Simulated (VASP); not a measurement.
# NaScTl2F6 (Fm-3m) in VASP: a series of runs

The runs below take NaScTl2F6 through single point, with PBEsol.

Everything below comes from runs of VASP 6.6.1. Logs are shortened: lines on timing, memory, paths and dates and some standing lists are left out, and cuts for length are marked.

## 1. The cell of the first run

The structure is cubic, space group Fm-3m (No. 225). The conventional cell has a = 8.751 Å, b = 8.751 Å, c = 8.751 Å, α = 90.00°, β = 90.00°, γ = 90.00°. Within 3.1 Å of Na (site symmetry m-3m) lie 6 F at 2.34 Å. Sc (site symmetry m-3m) has 6 F at 2.04 Å within 2.7 Å. Within 4.1 Å of Tl (site symmetry -43m) lie 12 F at 3.10 Å and 4 Na at 3.79 Å and 4 Sc at 3.79 Å. Within 2.7 Å of F (site symmetry 4mm) lie 1 Sc at 2.04 Å and 1 Na at 2.34 Å.

## 2. Single point, PBEsol

The input, INCAR:

```
SYSTEM = NaScTl2F6
PREC     = Accurate       ! precision mode
ENCUT    = 600            ! plane-wave cutoff, eV
EDIFF    = 1E-6           ! SCF threshold, eV
ISMEAR   = 0              ! smearing method
SIGMA    = 0.01           ! smearing width, eV
LREAL    = .FALSE.        ! projectors in reciprocal space
LASPH    = .TRUE.         ! aspherical terms in the spheres
NELM     = 120            ! most SCF steps
ALGO     = Normal         ! electronic algorithm
ISIF     = 2              ! what is computed and relaxed
LWAVE    = .FALSE.        ! write WAVECAR
LCHARG   = .FALSE.        ! write CHGCAR
GGA      = PS             ! functional
NBANDS   = 54             ! bands
GGA_COMPAT= .FALSE.
```

The input, KPOINTS:

```
regular mesh
0
G
  4 4 4
  0 0 0
```

The input, POSCAR:

```
NaScTl2F6
1.0
    0.0000000000      4.3757210000      4.3757210000
    4.3757210000      0.0000000000      4.3757210000
    4.3757210000      4.3757210000      0.0000000000
Na Sc Tl F
1 1 2 6
Direct
    0.5000000000      0.5000000000      0.5000000000
    0.0000000000      0.0000000000      0.0000000000
    0.2500000000      0.2500000000      0.2500000000
    0.7500000000      0.7500000000      0.7500000000
    0.7668590000      0.2331410000      0.2331410000
    0.2331410000      0.7668590000      0.7668590000
    0.2331410000      0.7668590000      0.2331410000
    0.7668590000      0.2331410000      0.7668590000
    0.2331410000      0.2331410000      0.7668590000
    0.7668590000      0.7668590000      0.2331410000
```

Potentials or basis: VASP PAW PBE potentials, release 64 (Na_pv, Sc_sv, Tl_d, F).

Started as:

```bash
cat potpaw_PBE.64/Na_pv/POTCAR potpaw_PBE.64/Sc_sv/POTCAR potpaw_PBE.64/Tl_d/POTCAR potpaw_PBE.64/F/POTCAR > POTCAR
mpirun -np 1 vasp_std > vasp.out
```

OUTCAR:

```text
SYSTEM = NaScTl2F6
   PREC = Accurate
   ENCUT = 600
   EDIFF = 1E-6
   ISMEAR = 0
   LREAL = .FALSE.
   LASPH = .TRUE.
   NELM = 120
   ISIF = 2
   GGA = PS

 ion  position               nearest neighbor table
   1  0.500  0.500  0.500-   5 2.34   6 2.34   7 2.34   8 2.34   9 2.34  10 2.34
   2  0.000  0.000  0.000-   5 2.04   6 2.04   7 2.04   8 2.04   9 2.04  10 2.04
   3  0.250  0.250  0.250-
   4  0.750  0.750  0.750-
   5  0.767  0.233  0.233-   2 2.04   1 2.34
   6  0.233  0.767  0.767-   2 2.04   1 2.34
   7  0.233  0.767  0.233-   2 2.04   1 2.34
   8  0.767  0.233  0.767-   2 2.04   1 2.34
   9  0.233  0.233  0.767-   2 2.04   1 2.34
  10  0.767  0.767  0.233-   2 2.04   1 2.34

  LATTYP: Found a face centered cubic cell.
 ALAT       =     8.7514420000

  Lattice vectors:

 A1 = (   0.0000000000,   4.3757210000,   4.3757210000)
 A2 = (   4.3757210000,   0.0000000000,   4.3757210000)
 A3 = (   4.3757210000,   4.3757210000,   0.0000000000)

Analysis of symmetry for initial positions (statically):
=====================================================================
 Subroutine PRICEL returns:
 Original cell was already a primitive cell.

 Routine SETGRP: Setting up the symmetry group for a
 face centered cubic supercell.

 Subroutine GETGRP returns: Found 48 space group operations
 (whereof 48 operations were pure point group operations)
 out of a pool of 48 trial point group operations.

The static configuration has the point symmetry O_h .

Analysis of symmetry for dynamics (positions and initial velocities):
=====================================================================
 Subroutine PRICEL returns:
 Original cell was already a primitive cell.

 Routine SETGRP: Setting up the symmetry group for a
 face centered cubic supercell.

 Subroutine GETGRP returns: Found 48 space group operations
 (whereof 48 operations were pure point group operations)
 out of a pool of 48 trial point group operations.

The dynamic configuration has the point symmetry O_h .

 Subroutine INISYM returns: Found 48 space group operations
 (whereof 48 operations are pure point group operations),
 and found     1 'primitive' translations

----------------------------------------------------------------------------------------

                                     Primitive cell

  volume of cell :     167.5633

  direct lattice vectors                    reciprocal lattice vectors
     0.000000000  4.375721000  4.375721000    -0.114266883  0.114266883  0.114266883
     4.375721000  0.000000000  4.375721000     0.114266883 -0.114266883  0.114266883
     4.375721000  4.375721000  0.000000000     0.114266883  0.114266883 -0.114266883

  length of vectors
     6.188203983  6.188203983  6.188203983     0.197916047  0.197916047  0.197916047

  position of ions in fractional coordinates (direct lattice)
     0.500000000  0.500000000  0.500000000
     0.000000000  0.000000000  0.000000000
     0.250000000  0.250000000  0.250000000
     0.750000000  0.750000000  0.750000000
     0.766859000  0.233141000  0.233141000
     0.233141000  0.766859000  0.766859000
     0.233141000  0.766859000  0.233141000
     0.766859000  0.233141000  0.766859000
     0.233141000  0.233141000  0.766859000
     0.766859000  0.766859000  0.233141000

  ion indices of the primitive-cell ions
   primitive index   ion index
                 1           1
                 2           2
                 3           3
                 4           4
                 5           5
                 6           6
                 7           7
                 8           8
                 9           9
                10          10

----------------------------------------------------------------------------------------

 KPOINTS: regular mesh

Automatic generation of k-mesh.
 Grid dimensions read from file:
 generate k-points for:    4    4    4

 Generating k-lattice:

  Cartesian coordinates                     Fractional coordinates (reciprocal lattice)
    -0.028566721  0.028566721  0.028566721     0.250000000  0.000000000  0.000000000
     0.028566721 -0.028566721  0.028566721     0.000000000  0.250000000  0.000000000
     0.028566721  0.028566721 -0.028566721     0.000000000  0.000000000  0.250000000

  Length of vectors
     0.049479012  0.049479012  0.049479012

  Shift w.r.t. Gamma in fractional coordinates (k-lattice)
     0.000000000  0.000000000  0.000000000

 Subroutine IBZKPT returns following result:
 ===========================================

 Found      8 irreducible k-points:

 Following reciprocal coordinates:
            Coordinates               Weight
  0.000000  0.000000  0.000000      1.000000
  0.250000  0.000000  0.000000      8.000000
  0.500000  0.000000  0.000000      4.000000
  0.250000  0.250000  0.000000      6.000000
  0.500000  0.250000  0.000000     24.000000
 -0.250000  0.250000  0.000000     12.000000
  0.500000  0.500000  0.000000      3.000000
 -0.250000  0.500000  0.250000      6.000000
   k-points           NKPTS =      8   k-points in BZ     NKDIM =      8   number of bands    NBANDS=     54
   number of dos      NEDOS =    301   number of ions     NIONS =     10
   total plane-waves  NPLWV = 125000
   dimension x,y,z NGX =    50 NGY =   50 NGZ =   50
   dimension x,y,z NGXF=   100 NGYF=  100 NGZF=  100
   ions per type =               1   1   2   6
   NGX,Y,Z   is equivalent  to a cutoff of  13.43, 13.43, 13.43 a.u.
   NGXF,Y,Z  is equivalent  to a cutoff of  26.86, 26.86, 26.86 a.u.
 SYSTEM =  NaScTl2F6
   PREC   = accura    normal or accurate (medium, high low for compatibility)
   ISTART =      0    job   : 0-new  1-cont  2-samecut
   ICHARG =      2    charge: 1-file 2-atom 10-const
   ISPIN  =      1    spin polarized calculation?
   LNONCOLLINEAR =      F non collinear calculations
   LSORBIT =      F    spin-orbit coupling
   LASPH  =      T    aspherical Exc in radial PAW
   ENCUT  =  600.0 eV  44.10 Ry    6.64 a.u.  12.36 12.36 12.36*2*pi/ulx,y,z
   NELM   =    120;   NELMIN=  2; NELMDL= -5     # of ELM steps
   EDIFF  = 0.1E-05   stopping-criterion for ELM
   LREAL  =      F    real-space projection
   EDIFFG = 0.1E-04   stopping-criterion for IOM
   NSW    =      0    number of steps for IOM
   IBRION =     -1    ionic relax: 0-MD 1-quasi-New 2-CG
   NFREE  =      0    steps in history (QN), initial steepest desc. (CG)
   ISIF   =      2    stress and relaxation
   ISYM   =      2    0-nonsym 1-usesym 2-fastsym
   POTIM  = 0.5000    time-step for ionic-motion
   TEBEG  =    0.0;   TEEND  =   0.0 temperature during run
   PSTRESS=    0.0 pullay stress
   NELECT =      86.0000    total number of electrons
   NUPDOWN=      -1.0000    fix difference up-down
   EMIN   =  10.00;   EMAX   =-10.00  energy-range for DOS
   EFERMI =   0.00;   METHOD = LEGACY
   ISMEAR =     0;   SIGMA  =   0.01  broadening in eV -4-tet -1-fermi 0-gaus
   EFERMI_NEDOS =   21; number of points for ismear=-14 and -15
   IALGO  =     38    algorithm
   IMIX   =      4    mixing-type and parameters
     AMIX     =   0.40;   BMIX     =  1.00
     AMIX_MAG =   1.60;   BMIX_MAG =  1.00
  volume/ion in A,a.u.               =      16.76       113.08
  Fermi-wavevector in a.u.,A,eV,Ry     =   1.310734  2.476929 23.375144  1.718025
  Thomas-Fermi vector in A             =   2.441244
   LORBIT       =      0    0 simple, 1 ext, 2 COOP (PROOUT), +10 PAW based schemes
   GGA     = PS    functional components
   LHFCALC =     F    Hartree Fock is set to
   AEXX    =    0.0000 exact exchange contribution
   IVDW    =     0    specifies the selected vdW correction
   LEPSILON=     F    determine dielectric tensor
   LRPA    =     F    only Hartree local field effects (RPA)
 non-spin polarized calculation
 Gauss-broadening in eV      SIGMA  =   0.01
  energy-cutoff  :      600.00
  volume of cell :      167.56
 maximum number of plane-waves:      5609
 NGX is ok and might be reduce to    50
   NGX = 25   NGY = 25   NGZ = 25

 number of electron      85.9999994 magnetization

 Free energy of the ion-electron system (eV)
  ---------------------------------------------------
  ext. energy  EPLUGINS =         0.00000000
  ---------------------------------------------------
  free energy    TOTEN  =       -53.44414722 eV

  energy without entropy =      -53.44414722  energy(sigma->0) =      -53.44414722

 E-fermi :  -0.1400     XC(G=0):  -9.4755

 val. band max:       -0.2385792402   @ k =   0.5000   0.5000   0.0000
 cond. band min:       4.1857449572   @ k =   0.5000   0.5000   0.0000
 fundamental gap:      4.4243241973
 Fermi energy:        -0.1399522325

 k-point     1 :       0.0000    0.0000    0.0000
  band No.  band energies     occupation
      1     -46.7674      2.00000
      2     -25.7292      2.00000
      3     -25.7292      2.00000
      4     -25.7292      2.00000
      5     -20.5405      2.00000
      6     -20.2865      2.00000
[... 46 lines left out ...]
     53       8.0470      0.00000
     54       8.0470      0.00000

 k-point     2 :       0.2500    0.0000    0.0000
  band No.  band energies     occupation
      1     -46.7674      2.00000
      2     -25.7299      2.00000
      3     -25.7290      2.00000
      4     -25.7290      2.00000
      5     -20.5595      2.00000
      6     -20.3798      2.00000
[... 46 lines left out ...]
     53       8.1369      0.00000
     54       8.1369      0.00000

 k-point     3 :       0.5000    0.0000    0.0000
  band No.  band energies     occupation
      1     -46.7674      2.00000
      2     -25.7305      2.00000
      3     -25.7287      2.00000
      4     -25.7287      2.00000
      5     -20.5751      2.00000
      6     -20.4304      2.00000
[... 46 lines left out ...]
     53       8.1153      0.00000
     54       8.1153      0.00000

 k-point     4 :       0.2500    0.2500    0.0000
  band No.  band energies     occupation
      1     -46.7674      2.00000
      2     -25.7294      2.00000
      3     -25.7294      2.00000
      4     -25.7294      2.00000
      5     -20.5424      2.00000
      6     -20.3930      2.00000
[... 46 lines left out ...]
     53       8.0025      0.00000
     54       8.0711      0.00000

 k-point     5 :       0.5000    0.2500    0.0000
  band No.  band energies     occupation
      1     -46.7674      2.00000
      2     -25.7301      2.00000
      3     -25.7292      2.00000
      4     -25.7291      2.00000
      5     -20.5283      2.00000
      6     -20.4000      2.00000
[... 46 lines left out ...]
     53       7.9521      0.00000
     54       8.0932      0.00000

 k-point     6 :      -0.2500    0.2500    0.0000
  band No.  band energies     occupation
      1     -46.7674      2.00000
      2     -25.7299      2.00000
      3     -25.7295      2.00000
      4     -25.7287      2.00000
      5     -20.5557      2.00000
      6     -20.4304      2.00000
[... 46 lines left out ...]
     53       8.0420      0.00000
     54       8.0740      0.00000

 k-point     7 :       0.5000    0.5000    0.0000
  band No.  band energies     occupation
      1     -46.7674      2.00000
      2     -25.7299      2.00000
      3     -25.7295      2.00000
      4     -25.7295      2.00000
      5     -20.4647      2.00000
      6     -20.3482      2.00000
[... 46 lines left out ...]
     53       7.7703      0.00000
     54       8.0923      0.00000

 k-point     8 :      -0.2500    0.5000    0.2500
  band No.  band energies     occupation
      1     -46.7674      2.00000
      2     -25.7297      2.00000
      3     -25.7297      2.00000
      4     -25.7293      2.00000
      5     -20.5192      2.00000
      6     -20.3522      2.00000
[... 46 lines left out ...]
     53       7.9118      0.00000
     54       8.0491      0.00000

------------------------ aborting loop because EDIFF is reached ----------------------------------------

  FORCE on cell =-STRESS in cart. coord.  units (eV):
  Direction    XX          YY          ZZ          XY          YZ          ZX
  --------------------------------------------------------------------------------------
  -------------------------------------------------------------------------------------
  Total       -3.2051106     -3.2051106     -3.2051106      0.0000000      0.0000000     -0.0000000
  in kB      -30.6460666    -30.6460666    -30.6460666      0.0000000      0.0000000     -0.0000000
  external PRESSURE =     -30.6460666 kB  Pullay stress =       0.0000000 kB

 VOLUME and BASIS-vectors are now :
 -----------------------------------------------------------------------------
  energy-cutoff  :      600.00
  volume of cell :      167.56
      direct lattice vectors                 reciprocal lattice vectors
     0.000000000  4.375721000  4.375721000    -0.114266883  0.114266883  0.114266883
     4.375721000  0.000000000  4.375721000     0.114266883 -0.114266883  0.114266883
     4.375721000  4.375721000  0.000000000     0.114266883  0.114266883 -0.114266883

 POSITION                                       TOTAL-FORCE (eV/Angst)
 -----------------------------------------------------------------------------------
      4.37572      4.37572      4.37572        -0.000000      0.000000      0.000000
      0.00000      0.00000      0.00000         0.000000      0.000000      0.000000
      2.18786      2.18786      2.18786         0.000000      0.000000      0.000000
      6.56358      6.56358      6.56358        -0.000000      0.000000      0.000000
      2.04032      4.37572      4.37572        -0.143764      0.000000      0.000000
      6.71112      4.37572      4.37572         0.143764      0.000000      0.000000
      4.37572      2.04032      4.37572         0.000000     -0.143764      0.000000
      4.37572      6.71112      4.37572         0.000000      0.143764      0.000000
      4.37572      4.37572      2.04032         0.000000      0.000000     -0.143764
      4.37572      4.37572      6.71112         0.000000      0.000000      0.143764
 -----------------------------------------------------------------------------------
    total drift:                               -0.000000     -0.000000     -0.000000

  FREE ENERGIE OF THE ION-ELECTRON SYSTEM (eV)
  ---------------------------------------------------
  free  energy   TOTEN  =       -53.4441472176 eV

  energy  without entropy=      -53.4441472176  energy(sigma->0) =      -53.44414722
```

Run time: 4.1 min. Hardware: 1 thread of AMD EPYC 7R43 (Zen 3), shared host; peak memory 0.34 GiB.

Results:

```
Free energy            : -53.4441 eV
Pressure               : -3.1 GPa
Largest force          : 0.144 eV/Å
Band gap on the k mesh : 4.42 eV
```

Forces on the atoms (eV/Å):
```
Na   0.000  0.000  0.000
Sc   0.000  0.000  0.000
Tl   0.000  0.000  0.000
Tl   0.000  0.000  0.000
F   -0.144  0.000  0.000
F    0.144  0.000  0.000
F    0.000 -0.144  0.000
F    0.000  0.144  0.000
F    0.000  0.000 -0.144
F    0.000  0.000  0.144
```

Levels at points of the mesh, in eV from the valence-band top:
```csv
k point,band 39,band 40,band 41,band 42,band 43,band 44,band 45,band 46,band 47,band 48
"(0.00, 0.00, 0.00)",-1.23,-1.23,-0.92,-0.92,-0.92,6.06,6.06,6.06,6.69,6.69
"(0.50, 0.00, 0.00)",-1.10,-1.10,-1.05,-0.58,-0.24,5.52,5.82,6.09,6.09,6.42
"(0.50, 0.50, 0.00)",-1.22,-1.22,-0.91,-0.25,0.00,4.42,5.65,5.65,6.06,6.07
```

Caveat: the cell stands under tension; the PAW data sets were made with another functional, which shifts forces and pressure a little; spin-orbit coupling is left out, which moves the levels of the heavy elements. A k mesh can miss the band edges.

(Part 1 of 2 ends here.)
